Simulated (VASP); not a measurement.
# Cr2B (I4/mcm) in VASP: notebook

Cr2B is run at these levels: PBEsol; tasks: relaxation of cell and atoms.

All numbers are computed with VASP 6.6.1; they aren't measurements. Logs are shortened: lines on timing, memory, paths and dates and some standing lists are left out, and cuts for length are marked.

## 1. The cell of the first run

It takes space group I4/mcm (No. 140, tetragonal). Conventional cell: a = 5.025 Å, b = 5.025 Å, c = 4.184 Å, α = 90.00°, β = 90.00°, γ = 90.00°. Cr (site symmetry m2m) has 4 B at 2.15 Å and 11 Cr at 2.35 to 2.67 Å within 2.8 Å. B (site symmetry 422) has 2 B at 2.09 Å and 8 Cr at 2.15 Å within 2.8 Å.

## 2. Relaxation of cell and atoms, PBEsol, target pressure 12 GPa, at which the enthalpy is minimised

Contents of INCAR:

```
PREC = Accurate ; ENCUT = 500
EDIFF = 1E-7 ; ISMEAR = 0
SIGMA = 0.1 ; LREAL = F
LASPH = T ; NELM = 120
ALGO = Normal ; ISIF = 3
LWAVE = F ; LCHARG = F
GGA = PS ; IBRION = 2
NSW = 70 ; EDIFFG = -0.008
PSTRESS = 120.0 ; GGA_COMPAT = F
NELMIN = 4
```

Contents of KPOINTS:

```
Automatic mesh
0
Gamma
  12 12 12
```

Contents of POSCAR:

```
Cr2B
1.0
   -2.5124370429      2.5124370429      2.0918447543
    2.5124370429     -2.5124370429      2.0918447543
    2.5124370429      2.5124370429     -2.0918447543
Cr B
4 2
Direct
    0.6651898571      0.1651898571      0.8303797143
    0.1651898571      0.3348101429      0.5000000000
    0.3348101429      0.8348101429      0.1696202857
    0.8348101429      0.6651898571      0.5000000000
    0.2500000000      0.2500000000      0.0000000000
    0.7500000000      0.7500000000      0.0000000000
```

Potentials or basis: VASP PAW PBE potentials, release 64 (Cr_pv, B).

Run with:

```bash
> cat potpaw_PBE.64/Cr_pv/POTCAR potpaw_PBE.64/B/POTCAR > POTCAR
> mpirun -np 1 vasp_std > vasp.out
```

OUTCAR:

```text
PREC = Accurate
   ENCUT = 500
   EDIFF = 1E-7
   ISMEAR = 0
   LREAL = F
   LASPH = T
   NELM = 120
   ISIF = 3
   GGA = PS
   IBRION = 2
   NSW = 70
   EDIFFG = -0.008
   PSTRESS = 120.0
   NELMIN = 4

 ion  position               nearest neighbor table
   1  0.665  0.165  0.830-   5 2.15   6 2.15   5 2.15   6 2.15   3 2.35   3 2.41   3 2.41   2 2.65
                             4 2.65   4 2.65   2 2.65   2 2.67   4 2.67   4 2.67   2 2.67
   2  0.165  0.335  0.500-   6 2.15   5 2.15   5 2.15   6 2.15   4 2.35   4 2.41   4 2.41   3 2.65
                             1 2.65   3 2.65   1 2.65   1 2.67   3 2.67   3 2.67   1 2.67
   3  0.335  0.835  0.170-   5 2.15   6 2.15   5 2.15   6 2.15   1 2.35   1 2.41   1 2.41   4 2.65
                             2 2.65   4 2.65   2 2.65   4 2.67   2 2.67   4 2.67   2 2.67
   4  0.835  0.665  0.500-   5 2.15   6 2.15   6 2.15   5 2.15   2 2.35   2 2.41   2 2.41   3 2.65
                             1 2.65   3 2.65   1 2.65   1 2.67   3 2.67   1 2.67   3 2.67
   5  0.250  0.250  0.000-   6 2.09   6 2.09   1 2.15   3 2.15   2 2.15   2 2.15   4 2.15   4 2.15
                             1 2.15   3 2.15
   6  0.750  0.750  0.000-   5 2.09   5 2.09   1 2.15   3 2.15   2 2.15   4 2.15   2 2.15   4 2.15
                             3 2.15   1 2.15

  LATTYP: Found a body centered tetragonal cell.
 ALAT       =     5.0248740858
 C/A-ratio  =     0.8325958894

  Lattice vectors:

 A1 = (  -2.5124370429,   2.5124370429,   2.0918447543)
 A2 = (   2.5124370429,  -2.5124370429,   2.0918447543)
 A3 = (   2.5124370429,   2.5124370429,  -2.0918447543)

Analysis of symmetry for initial positions (statically):
=====================================================================
 Subroutine PRICEL returns:
 Original cell was already a primitive cell.

 Routine SETGRP: Setting up the symmetry group for a
 body centered tetragonal supercell.

 Subroutine GETGRP returns: Found 16 space group operations
 (whereof  8 operations were pure point group operations)
 out of a pool of 16 trial point group operations.

The static configuration has the point symmetry C_4h.
 The point group associated with its full space group is D_4h.

Analysis of symmetry for dynamics (positions and initial velocities):
=====================================================================
 Subroutine PRICEL returns:
 Original cell was already a primitive cell.

 Routine SETGRP: Setting up the symmetry group for a
 body centered tetragonal supercell.

 Subroutine GETGRP returns: Found 16 space group operations
 (whereof  8 operations were pure point group operations)
 out of a pool of 16 trial point group operations.

The dynamic configuration has the point symmetry C_4h.
 The point group associated with its full space group is D_4h.

 Subroutine INISYM returns: Found 16 space group operations
 (whereof  8 operations are pure point group operations),
 and found     1 'primitive' translations

----------------------------------------------------------------------------------------

                                     Primitive cell

  volume of cell :      52.8177

  direct lattice vectors                    reciprocal lattice vectors
    -2.512437043  2.512437043  2.091844754     0.000000000  0.199009962  0.239023474
     2.512437043 -2.512437043  2.091844754     0.199009962  0.000000000  0.239023474
     2.512437043  2.512437043 -2.091844754     0.199009962  0.199009962  0.000000000

  length of vectors
     4.123165564  4.123165564  4.123165564     0.311026021  0.311026021  0.281442587

  position of ions in fractional coordinates (direct lattice)
     0.665189857  0.165189857  0.830379714
     0.165189857  0.334810143  0.500000000
     0.334810143  0.834810143  0.169620286
     0.834810143  0.665189857  0.500000000
     0.250000000  0.250000000  0.000000000
     0.750000000  0.750000000  0.000000000

  ion indices of the primitive-cell ions
   primitive index   ion index
                 1           1
                 2           2
                 3           3
                 4           4
                 5           5
                 6           6

----------------------------------------------------------------------------------------

 KPOINTS: Automatic mesh

Automatic generation of k-mesh.
 Grid dimensions read from file:
 generate k-points for:   12   12   12

 Generating k-lattice:

  Cartesian coordinates                     Fractional coordinates (reciprocal lattice)
     0.000000000  0.016584163  0.019918623     0.083333333  0.000000000  0.000000000
     0.016584163  0.000000000  0.019918623     0.000000000  0.083333333  0.000000000
     0.016584163  0.016584163  0.000000000     0.000000000  0.000000000  0.083333333

  Length of vectors
     0.025918835  0.025918835  0.023453549

  Shift w.r.t. Gamma in fractional coordinates (k-lattice)
     0.000000000  0.000000000  0.000000000

 Subroutine IBZKPT returns following result:
 ===========================================

 Found    163 irreducible k-points:

 Following reciprocal coordinates:
            Coordinates               Weight
  0.000000  0.000000  0.000000      1.000000
  0.083333 -0.000000  0.000000      8.000000
  0.166667  0.000000 -0.000000      8.000000
  0.250000  0.000000  0.000000      8.000000
  0.333333 -0.000000  0.000000      8.000000
  0.416667  0.000000  0.000000      8.000000
[... 16 lines left out ...]
  0.500000  0.166667 -0.000000     16.000000
 -0.416667  0.166667 -0.000000     16.000000
 [... further k-points ...]
   k-points           NKPTS =    163   k-points in BZ     NKDIM =    163   number of bands    NBANDS=     32
   number of dos      NEDOS =    301   number of ions     NIONS =      6
   total plane-waves  NPLWV =  27000
   dimension x,y,z NGX =    30 NGY =   30 NGZ =   30
   dimension x,y,z NGXF=    60 NGYF=   60 NGZF=   60
   ions per type =               4   2
   NGX,Y,Z   is equivalent  to a cutoff of  12.10, 12.10, 12.10 a.u.
   NGXF,Y,Z  is equivalent  to a cutoff of  24.19, 24.19, 24.19 a.u.
 SYSTEM =  unknown system
   PREC   = accura    normal or accurate (medium, high low for compatibility)
   ISTART =      0    job   : 0-new  1-cont  2-samecut
   ICHARG =      2    charge: 1-file 2-atom 10-const
   ISPIN  =      1    spin polarized calculation?
   LNONCOLLINEAR =      F non collinear calculations
   LSORBIT =      F    spin-orbit coupling
   LASPH  =      T    aspherical Exc in radial PAW
   ENCUT  =  500.0 eV  36.75 Ry    6.06 a.u.   7.52  7.52  7.52*2*pi/ulx,y,z
   NELM   =    120;   NELMIN=  4; NELMDL= -5     # of ELM steps
   EDIFF  = 0.1E-06   stopping-criterion for ELM
   LREAL  =      F    real-space projection
   EDIFFG = -.8E-02   stopping-criterion for IOM
   NSW    =     70    number of steps for IOM
   IBRION =      2    ionic relax: 0-MD 1-quasi-New 2-CG
   NFREE  =      1    steps in history (QN), initial steepest desc. (CG)
   ISIF   =      3    stress and relaxation
   ISYM   =      2    0-nonsym 1-usesym 2-fastsym
   POTIM  = 0.5000    time-step for ionic-motion
   TEBEG  =    0.0;   TEEND  =   0.0 temperature during run
   PSTRESS=  120.0 pullay stress
   NELECT =      54.0000    total number of electrons
   NUPDOWN=      -1.0000    fix difference up-down
   EMIN   =  10.00;   EMAX   =-10.00  energy-range for DOS
   EFERMI =   0.00;   METHOD = LEGACY
   ISMEAR =     0;   SIGMA  =   0.10  broadening in eV -4-tet -1-fermi 0-gaus
   EFERMI_NEDOS =   21; number of points for ismear=-14 and -15
   IALGO  =     38    algorithm
   IMIX   =      4    mixing-type and parameters
     AMIX     =   0.40;   BMIX     =  1.00
     AMIX_MAG =   1.60;   BMIX_MAG =  1.00
  volume/ion in A,a.u.               =       8.80        59.41
  Fermi-wavevector in a.u.,A,eV,Ry     =   1.649223  3.116580 37.006999  2.719938
  Thomas-Fermi vector in A             =   2.738379
   LORBIT       =      0    0 simple, 1 ext, 2 COOP (PROOUT), +10 PAW based schemes
   GGA     = PS    functional components
   LHFCALC =     F    Hartree Fock is set to
   AEXX    =    0.0000 exact exchange contribution
   IVDW    =     0    specifies the selected vdW correction
   LEPSILON=     F    determine dielectric tensor
   LRPA    =     F    only Hartree local field effects (RPA)
 conjugate gradient relaxation of ions
 non-spin polarized calculation
 Gauss-broadening in eV      SIGMA  =   0.10
  energy-cutoff  :      500.00
  volume of cell :       52.82
 maximum number of plane-waves:      1357
   NGX = 15   NGY = 15   NGZ = 15

--------------------------------------- Ionic step        1  -------------------------------------------

 number of electron      53.9999966 magnetization

 Free energy of the ion-electron system (eV)
  ---------------------------------------------------
  ext. energy  EPLUGINS =         0.00000000
  ---------------------------------------------------
  free energy    TOTEN  =       -57.51153317 eV

  energy without entropy =      -57.48656744  energy(sigma->0) =      -57.49905031

------------------------ aborting loop because EDIFF is reached ----------------------------------------

  FORCE on cell =-STRESS in cart. coord.  units (eV):
  Direction    XX          YY          ZZ          XY          YZ          ZX
  --------------------------------------------------------------------------------------
  -------------------------------------------------------------------------------------
  Total        3.9131962      3.9131962      3.8849216      0.0000000     -0.0000000      0.0000000
  in kB      118.7031908    118.7031908    117.8455063      0.0000000     -0.0000000      0.0000000
  external PRESSURE =      -1.5827040 kB  Pullay stress =     120.0000000 kB
[... 153 lines left out ...]
  enthalpy is  TOTEN    =       -53.5558740543 eV   P V=        3.9577702979

--------------------------------------- Ionic step        5  -------------------------------------------

 number of electron      53.9999971 magnetization

 Free energy of the ion-electron system (eV)
  ---------------------------------------------------
  ext. energy  EPLUGINS =         0.00000000
  ---------------------------------------------------
  free energy    TOTEN  =       -57.50942831 eV

  energy without entropy =      -57.48474988  energy(sigma->0) =      -57.49708909

 E-fermi :  11.5499     XC(G=0): -14.2018

 val. band max:       11.5469408327   @ k =  -0.2500  -0.3333   0.2500
 cond. band min:      11.5540297886   @ k =  -0.3333  -0.3333   0.1667
 fundamental gap:      0.0070889559
 Fermi energy:        11.5498779630

 k-point     1 :       0.0000    0.0000    0.0000
  band No.  band energies     occupation
      1     -31.6296      2.00000
      2     -31.5695      2.00000
      3     -31.5695      2.00000
      4     -31.5509      2.00000
      5     -31.5509      2.00000
      6     -31.4798      2.00000
[... 829 lines left out ...]
     31      12.9661      0.00000
     32      13.2514      0.00000

 [... further k-points ...]
[... 5 lines left out ...]
  --------------------------------------------------------------------------------------
  -------------------------------------------------------------------------------------
  Total        3.9530614      3.9530614      3.9601662      0.0000000      0.0000000     -0.0000000
  in kB      119.9880520    119.9880520    120.2037070      0.0000000      0.0000000     -0.0000000
  external PRESSURE =       0.0599370 kB  Pullay stress =     120.0000000 kB
[... 21 lines left out ...]
  FREE ENERGIE OF THE ION-ELECTRON SYSTEM (eV)
  ---------------------------------------------------
  free  energy   TOTEN  =       -57.5094283122 eV

  energy  without entropy=      -57.4847498772  energy(sigma->0) =      -57.49708909

  enthalpy is  TOTEN    =       -53.5559733098 eV   P V=        3.9534550024

 reached required accuracy - stopping structural energy minimisation
```

Run time: 12 min. Hardware: 1 thread of Oxide Virtual Turin-like, shared host; peak memory 0.29 GiB.

What came out:

```
Free energy                                                : -57.5094 eV
Relaxed volume                                             : 8.80 Å³/atom
Relaxed cell                                               : a = 4.122 Å, b = 4.122 Å, c = 4.122 Å, α = 104.91°, β = 104.91°, γ = 119.04°
Space group after relaxing (to 0.1 Å)                      : I4/mcm (No. 140)
Energy change on relaxing (the run minimises the enthalpy) : +0.4 meV/atom
Ionic steps                                                : 5
Pressure after relaxing                                    : 12.0 GPa
Band gap on the k mesh                                     : zero (bands 27 and 28 overlap by 0.63 eV)
```

The path:
| step | energy change (eV) | largest force (eV/Å) | pressure (GPa) | volume (Å³) |
| --- | --- | --- | --- | --- |
| 1 | 0.0000 | 0.0585 | 11.84 | 52.82 |
| 2 | 0.0046 | 0.0078 | 12.25 | 52.75 |
| 3 | 0.0045 | 0.0088 | 12.26 | 52.75 |
| 4 | -0.0021 | 0.0164 | 11.59 | 52.84 |
| 5 | 0.0021 | 0.0001 | 12.01 | 52.78 |

Final structure:
```yaml
crystal:
  lattice:
    - [-2.51210, 2.51210, 2.09108]
    - [2.51210, -2.51210, 2.09108]
    - [2.51210, 2.51210, -2.09108]
  atoms:
    - { symbol: Cr, position: [0.66474, 0.16474, 0.82948] }
    - { symbol: Cr, position: [0.16474, 0.33526, 0.50000] }
    - { symbol: Cr, position: [0.33526, 0.83526, 0.17052] }
    - { symbol: Cr, position: [0.83526, 0.66474, 0.50000] }
    - { symbol: B, position: [0.25000, 0.25000, 0.00000] }
    - { symbol: B, position: [0.75000, 0.75000, 0.00000] }
```

Caveat: the cell is relaxed towards a set pressure, so the run minimises the enthalpy, not the energy; the PAW data sets were made with another functional, which shifts forces and pressure a little; the run has no spin polarisation.

(Part 1 of 2 ends here.)
